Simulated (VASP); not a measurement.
Mg3Rh7, 10 atoms in the cell. The cell holds a slab with vacuum, 10 atoms: a = 2.757 Å, b = 4.714 Å, c = 23.712 Å, α = 90.00°, β = 90.00°, γ = 90.00°.  The cell isn't the ideal one: the (0 1 0) slab of MgRh3, cut from the database cell, not relaxed.

* Program: VASP 6.6.1
* Task: work function
* Functional: PBE
* Potentials or basis: VASP PAW PBE potentials, release 64 (Mg, Rh_pv)
* Cutoff: 520 eV
* k mesh: 10 × 6 × 1
* Occupations: gaussian, width 0.05 eV
* Spin: no spin polarisation
* Dipole correction: yes
* Further INCAR settings: ALGO = Fast; EDIFF = 1e-07

Potentials or basis: VASP PAW PBE potentials, release 64 (Mg, Rh_pv).

Command:

```bash
$ cat potpaw_PBE.64/Mg/POTCAR potpaw_PBE.64/Rh_pv/POTCAR > POTCAR
$ mpirun -np 1 vasp_std > vasp.out
```

Hardware: 1 thread of Intel(R) Xeon(R) Platinum 8259CL CPU @ 2.50GHz (Skylake/Cascade Lake), with other jobs on the host.

Question: How long does it take, and how much memory?

Answer: Wall time 15 min on 1 thread of Intel(R) Xeon(R) Platinum 8259CL CPU @ 2.50GHz (Skylake/Cascade Lake) (shared host), peak memory 0.62 GiB. Counts: scf iterations 26, k points 24.
